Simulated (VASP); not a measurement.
# Rb2LiBiF6 (Fm-3m) in VASP: single point with PBEsol

Aim: the single point of Rb2LiBiF6 with PBEsol.

Everything below comes from runs of VASP 6.6.1. Logs are shortened: lines on timing, memory, paths and dates and some standing lists are left out, and cuts for length are marked.

## Step 1: The cell of the first run

Symmetry: Fm-3m, No. 225, cubic system. Conventional cell: a = 8.853 Å, b = 8.853 Å, c = 8.853 Å, α = 90.00°, β = 90.00°, γ = 90.00°. Rb (site symmetry -43m) has 12 F at 3.13 Å and 4 Li at 3.83 Å and 4 Bi at 3.83 Å within 4.1 Å. Within 2.8 Å of Li (site symmetry m-3m) lie 6 F at 2.15 Å. Within 3.0 Å of Bi (site symmetry m-3m) lie 6 F at 2.28 Å. F (site symmetry 4mm) has 1 Li at 2.15 Å and 1 Bi at 2.28 Å within 2.8 Å.

## Step 2: Single point, PBEsol

INCAR

```
SYSTEM = Rb2LiBiF6
PREC = Accurate
ENCUT = 520
EDIFF = 1E-6
ISMEAR = 0
SIGMA = 0.01
LREAL = .False.
LASPH = .True.
NELM = 100
ALGO = Normal
ISIF = 2
LWAVE = .False.
LCHARG = .True.
GGA = PS
LELF = .True.
LVHAR = .True.
NBANDS = 50
```

KPOINTS

```
regular mesh
0
Gamma
  3 3 3
  0 0 0
```

POSCAR

```
Rb2LiBiF6
1.0
    0.0000000000      4.4266210000      4.4266210000
    4.4266210000      0.0000000000      4.4266210000
    4.4266210000      4.4266210000      0.0000000000
Rb Li Bi F
2 1 1 6
Direct
    0.2500000000      0.2500000000      0.2500000000
    0.7500000000      0.7500000000      0.7500000000
    0.5000000000      0.5000000000      0.5000000000
    0.0000000000      0.0000000000      0.0000000000
    0.2575140000      0.2575140000      0.7424860000
    0.2575140000      0.7424860000      0.7424860000
    0.7424860000      0.7424860000      0.2575140000
    0.2575140000      0.7424860000      0.2575140000
    0.7424860000      0.2575140000      0.7424860000
    0.7424860000      0.2575140000      0.2575140000
```

Potentials or basis: VASP PAW PBE potentials, release 64 (Rb_sv, Li_sv, Bi_d, F).

Started as:

```sh
$ cat potpaw_PBE.64/Rb_sv/POTCAR potpaw_PBE.64/Li_sv/POTCAR potpaw_PBE.64/Bi_d/POTCAR potpaw_PBE.64/F/POTCAR > POTCAR
$ mpirun -np 1 vasp_std > vasp.out
```

OUTCAR:

```text
SYSTEM = Rb2LiBiF6
   PREC = Accurate
   ENCUT = 520
   EDIFF = 1E-6
   ISMEAR = 0
   LREAL = .False.
   LASPH = .True.
   NELM = 100
   ISIF = 2
   GGA = PS

 ion  position               nearest neighbor table
   1  0.250  0.250  0.250-   8 3.13  10 3.13   6 3.13   9 3.13   6 3.13   8 3.13   9 3.13  10 3.13
                             5 3.13   7 3.13   5 3.13   7 3.13   4 3.83   4 3.83   3 3.83   4 3.83
   2  0.750  0.750  0.750-   6 3.13   8 3.13   9 3.13  10 3.13   8 3.13  10 3.13   6 3.13   9 3.13
                             5 3.13   7 3.13   7 3.13   5 3.13   3 3.83   3 3.83   3 3.83   4 3.83
   3  0.500  0.500  0.500-   5 2.15   6 2.15   7 2.15   8 2.15   9 2.15  10 2.15   1 3.83   1 3.83
                             1 3.83   2 3.83   2 3.83   2 3.83   2 3.83   1 3.83
   4  0.000  0.000  0.000-   5 2.28   6 2.28   7 2.28   8 2.28   9 2.28  10 2.28   2 3.83   2 3.83
                             2 3.83   1 3.83   1 3.83   1 3.83   2 3.83   1 3.83
   5  0.258  0.258  0.742-   3 2.15   4 2.28   1 3.13   1 3.13   2 3.13   2 3.13
   6  0.258  0.742  0.742-   3 2.15   4 2.28   2 3.13   1 3.13   1 3.13   2 3.13
   7  0.742  0.742  0.258-   3 2.15   4 2.28   2 3.13   1 3.13   1 3.13   2 3.13
   8  0.258  0.742  0.258-   3 2.15   4 2.28   1 3.13   1 3.13   2 3.13   2 3.13
   9  0.742  0.258  0.742-   3 2.15   4 2.28   2 3.13   1 3.13   1 3.13   2 3.13
  10  0.742  0.258  0.258-   3 2.15   4 2.28   1 3.13   1 3.13   2 3.13   2 3.13

  LATTYP: Found a face centered cubic cell.
 ALAT       =     8.8532420000

  Lattice vectors:

 A1 = (   0.0000000000,   4.4266210000,   4.4266210000)
 A2 = (   4.4266210000,   0.0000000000,   4.4266210000)
 A3 = (   4.4266210000,   4.4266210000,   0.0000000000)

Analysis of symmetry for initial positions (statically):
=====================================================================
 Subroutine PRICEL returns:
 Original cell was already a primitive cell.

 Routine SETGRP: Setting up the symmetry group for a
 face centered cubic supercell.

 Subroutine GETGRP returns: Found 48 space group operations
 (whereof 48 operations were pure point group operations)
 out of a pool of 48 trial point group operations.

The static configuration has the point symmetry O_h .

Analysis of symmetry for dynamics (positions and initial velocities):
=====================================================================
 Subroutine PRICEL returns:
 Original cell was already a primitive cell.

 Routine SETGRP: Setting up the symmetry group for a
 face centered cubic supercell.

 Subroutine GETGRP returns: Found 48 space group operations
 (whereof 48 operations were pure point group operations)
 out of a pool of 48 trial point group operations.

The dynamic configuration has the point symmetry O_h .

 Subroutine INISYM returns: Found 48 space group operations
 (whereof 48 operations are pure point group operations),
 and found     1 'primitive' translations

----------------------------------------------------------------------------------------

                                     Primitive cell

  volume of cell :     173.4790

  direct lattice vectors                    reciprocal lattice vectors
     0.000000000  4.426621000  4.426621000    -0.112952972  0.112952972  0.112952972
     4.426621000  0.000000000  4.426621000     0.112952972 -0.112952972  0.112952972
     4.426621000  4.426621000  0.000000000     0.112952972  0.112952972 -0.112952972

  length of vectors
     6.260187454  6.260187454  6.260187454     0.195640287  0.195640287  0.195640287

  position of ions in fractional coordinates (direct lattice)
     0.250000000  0.250000000  0.250000000
     0.750000000  0.750000000  0.750000000
     0.500000000  0.500000000  0.500000000
     0.000000000  0.000000000  0.000000000
     0.257514000  0.257514000  0.742486000
     0.257514000  0.742486000  0.742486000
     0.742486000  0.742486000  0.257514000
     0.257514000  0.742486000  0.257514000
     0.742486000  0.257514000  0.742486000
     0.742486000  0.257514000  0.257514000

  ion indices of the primitive-cell ions
   primitive index   ion index
                 1           1
                 2           2
                 3           3
                 4           4
                 5           5
                 6           6
                 7           7
                 8           8
                 9           9
                10          10

----------------------------------------------------------------------------------------

 KPOINTS: regular mesh

Automatic generation of k-mesh.
 Grid dimensions read from file:
 generate k-points for:    3    3    3

 Generating k-lattice:

  Cartesian coordinates                     Fractional coordinates (reciprocal lattice)
    -0.037650991  0.037650991  0.037650991     0.333333333  0.000000000  0.000000000
     0.037650991 -0.037650991  0.037650991     0.000000000  0.333333333  0.000000000
     0.037650991  0.037650991 -0.037650991     0.000000000  0.000000000  0.333333333

  Length of vectors
     0.065213429  0.065213429  0.065213429

  Shift w.r.t. Gamma in fractional coordinates (k-lattice)
     0.000000000  0.000000000  0.000000000

 Subroutine IBZKPT returns following result:
 ===========================================

 Found      4 irreducible k-points:

 Following reciprocal coordinates:
            Coordinates               Weight
  0.000000  0.000000  0.000000      1.000000
  0.333333  0.000000  0.000000      8.000000
  0.333333  0.333333  0.000000      6.000000
 -0.333333  0.333333  0.000000     12.000000
   k-points           NKPTS =      4   k-points in BZ     NKDIM =      4   number of bands    NBANDS=     50
   number of dos      NEDOS =    301   number of ions     NIONS =     10
   total plane-waves  NPLWV = 110592
   dimension x,y,z NGX =    48 NGY =   48 NGZ =   48
   dimension x,y,z NGXF=    96 NGYF=   96 NGZF=   96
   ions per type =               2   1   1   6
   NGX,Y,Z   is equivalent  to a cutoff of  12.75, 12.75, 12.75 a.u.
   NGXF,Y,Z  is equivalent  to a cutoff of  25.49, 25.49, 25.49 a.u.
 SYSTEM =  Rb2LiBiF6
   PREC   = accura    normal or accurate (medium, high low for compatibility)
   ISTART =      0    job   : 0-new  1-cont  2-samecut
   ICHARG =      2    charge: 1-file 2-atom 10-const
   ISPIN  =      1    spin polarized calculation?
   LNONCOLLINEAR =      F non collinear calculations
   LSORBIT =      F    spin-orbit coupling
   LASPH  =      T    aspherical Exc in radial PAW
   ENCUT  =  520.0 eV  38.22 Ry    6.18 a.u.  11.64 11.64 11.64*2*pi/ulx,y,z
   NELM   =    100;   NELMIN=  2; NELMDL= -5     # of ELM steps
   EDIFF  = 0.1E-05   stopping-criterion for ELM
   LREAL  =      F    real-space projection
   EDIFFG = 0.1E-04   stopping-criterion for IOM
   NSW    =      0    number of steps for IOM
   IBRION =     -1    ionic relax: 0-MD 1-quasi-New 2-CG
   NFREE  =      0    steps in history (QN), initial steepest desc. (CG)
   ISIF   =      2    stress and relaxation
   ISYM   =      2    0-nonsym 1-usesym 2-fastsym
   POTIM  = 0.5000    time-step for ionic-motion
   TEBEG  =    0.0;   TEEND  =   0.0 temperature during run
   PSTRESS=    0.0 pullay stress
   NELECT =      78.0000    total number of electrons
   NUPDOWN=      -1.0000    fix difference up-down
   EMIN   =  10.00;   EMAX   =-10.00  energy-range for DOS
   EFERMI =   0.00;   METHOD = LEGACY
   ISMEAR =     0;   SIGMA  =   0.01  broadening in eV -4-tet -1-fermi 0-gaus
   EFERMI_NEDOS =   21; number of points for ismear=-14 and -15
   IALGO  =     38    algorithm
   IMIX   =      4    mixing-type and parameters
     AMIX     =   0.40;   BMIX     =  1.00
     AMIX_MAG =   1.60;   BMIX_MAG =  1.00
  volume/ion in A,a.u.               =      17.35       117.07
  Fermi-wavevector in a.u.,A,eV,Ry     =   1.254173  2.370043 21.401274  1.572949
  Thomas-Fermi vector in A             =   2.387990
   LORBIT       =      0    0 simple, 1 ext, 2 COOP (PROOUT), +10 PAW based schemes
   GGA     = PS    functional components
   LHFCALC =     F    Hartree Fock is set to
   AEXX    =    0.0000 exact exchange contribution
   IVDW    =     0    specifies the selected vdW correction
   LEPSILON=     F    determine dielectric tensor
   LRPA    =     F    only Hartree local field effects (RPA)
 non-spin polarized calculation
 Gauss-broadening in eV      SIGMA  =   0.01
  energy-cutoff  :      520.00
  volume of cell :      173.48
 maximum number of plane-waves:      4693
 NGX is ok and might be reduce to    48
   NGX = 23   NGY = 23   NGZ = 23

 number of electron      78.0000009 magnetization

 Free energy of the ion-electron system (eV)
  ---------------------------------------------------
  ext. energy  EPLUGINS =         0.00000000
  ---------------------------------------------------
  free energy    TOTEN  =       -46.63193981 eV

  energy without entropy =      -46.63193981  energy(sigma->0) =      -46.63193981

 E-fermi :  -0.3206     XC(G=0):  -9.0357

 val. band max:       -0.3875945243   @ k =  -0.3333   0.3333   0.0000
 cond. band min:       4.5614095707   @ k =   0.3333   0.0000   0.0000
 fundamental gap:      4.9490040949
 Fermi energy:        -0.3206222944

 k-point     1 :       0.0000    0.0000    0.0000
  band No.  band energies     occupation
      1     -42.2397      2.00000
      2     -24.4415      2.00000
      3     -24.3970      2.00000
      4     -22.1598      2.00000
      5     -22.1598      2.00000
      6     -21.5889      2.00000
[... 42 lines left out ...]
     49       9.9851      0.00000
     50       9.9867      0.00000

 k-point     2 :       0.3333    0.0000    0.0000
  band No.  band energies     occupation
      1     -42.2398      2.00000
      2     -24.4269      2.00000
      3     -24.4049      2.00000
      4     -22.1699      2.00000
      5     -22.1699      2.00000
      6     -21.5889      2.00000
[... 42 lines left out ...]
     49       9.4529      0.00000
     50       9.7843      0.00000

 k-point     3 :       0.3333    0.3333    0.0000
  band No.  band energies     occupation
      1     -42.2397      2.00000
      2     -24.4255      2.00000
      3     -24.4040      2.00000
      4     -22.1863      2.00000
      5     -22.1589      2.00000
      6     -21.5888      2.00000
[... 42 lines left out ...]
     49       9.4436      0.00000
     50      10.0557      0.00000

 k-point     4 :      -0.3333    0.3333    0.0000
  band No.  band energies     occupation
      1     -42.2398      2.00000
      2     -24.4137      2.00000
      3     -24.4135      2.00000
      4     -22.1828      2.00000
      5     -22.1694      2.00000
      6     -21.5888      2.00000
[... 42 lines left out ...]
     49       9.8032      0.00000
     50       9.8821      0.00000

------------------------ aborting loop because EDIFF is reached ----------------------------------------

  FORCE on cell =-STRESS in cart. coord.  units (eV):
  Direction    XX          YY          ZZ          XY          YZ          ZX
  --------------------------------------------------------------------------------------
  -------------------------------------------------------------------------------------
  Total       -2.8012465     -2.8012465     -2.8012465      0.0000000     -0.0000000      0.0000000
  in kB      -25.8710995    -25.8710995    -25.8710995      0.0000000     -0.0000000      0.0000000
  external PRESSURE =     -25.8710995 kB  Pullay stress =       0.0000000 kB

 VOLUME and BASIS-vectors are now :
 -----------------------------------------------------------------------------
  energy-cutoff  :      520.00
  volume of cell :      173.48
      direct lattice vectors                 reciprocal lattice vectors
     0.000000000  4.426621000  4.426621000    -0.112952972  0.112952972  0.112952972
     4.426621000  0.000000000  4.426621000     0.112952972 -0.112952972  0.112952972
     4.426621000  4.426621000  0.000000000     0.112952972  0.112952972 -0.112952972

 POSITION                                       TOTAL-FORCE (eV/Angst)
 -----------------------------------------------------------------------------------
      2.21331      2.21331      2.21331        -0.000000     -0.000000      0.000000
      6.63993      6.63993      6.63993        -0.000000      0.000000     -0.000000
      4.42662      4.42662      4.42662        -0.000000      0.000000      0.000000
      0.00000      0.00000      0.00000        -0.000000      0.000000      0.000000
      4.42662      4.42662      2.27983        -0.000000      0.000000     -0.134941
      6.57341      4.42662      4.42662         0.134941      0.000000      0.000000
      4.42662      4.42662      6.57341        -0.000000      0.000000      0.134941
      4.42662      2.27983      4.42662        -0.000000     -0.134941      0.000000
      4.42662      6.57341      4.42662        -0.000000      0.134941      0.000000
      2.27983      4.42662      4.42662        -0.134941      0.000000      0.000000
 -----------------------------------------------------------------------------------
    total drift:                                0.000000      0.000000      0.000000

  FREE ENERGIE OF THE ION-ELECTRON SYSTEM (eV)
  ---------------------------------------------------
  free  energy   TOTEN  =       -46.6319398081 eV

  energy  without entropy=      -46.6319398081  energy(sigma->0) =      -46.63193981
```

Run time: 94 s. Hardware: 1 thread of Intel Xeon 8259CL, shared host; peak memory 0.33 GiB.

What came out:

| Property | Result |
| --- | --- |
| Free energy | -46.6319 eV |
| Largest force | 0.135 eV/Å |
| Band gap on the k mesh | 4.95 eV (least direct gap 5.23 eV) |

Forces in eV/Å, atoms in the order of the input:
```
Rb   0.000  0.000  0.000
Rb   0.000  0.000  0.000
Li   0.000  0.000  0.000
Bi   0.000  0.000  0.000
F    0.000  0.000 -0.135
F    0.135  0.000  0.000
F    0.000  0.000  0.135
F    0.000 -0.135  0.000
F    0.000  0.135  0.000
F   -0.135  0.000  0.000
```

Levels at points of the mesh, in eV from the valence-band top:
```tsv
k point	band 36	band 37	band 38	band 39	band 40	band 41	band 42	band 43
(0.00, 0.00, 0.00)	-1.41	-1.41	-1.41	-0.76	5.04	5.04	5.04	6.21
```

Caveat: the cutoff is under 1.25 times the usual one of these potentials, so pressure, stress and relaxed cells hold a basis-set (Pulay) error; the PAW data sets were made with another functional, which shifts forces and pressure a little; spin-orbit coupling is left out, which moves the levels of the heavy elements; an odd mesh through Γ misses points on the zone boundary, where band edges can lie.
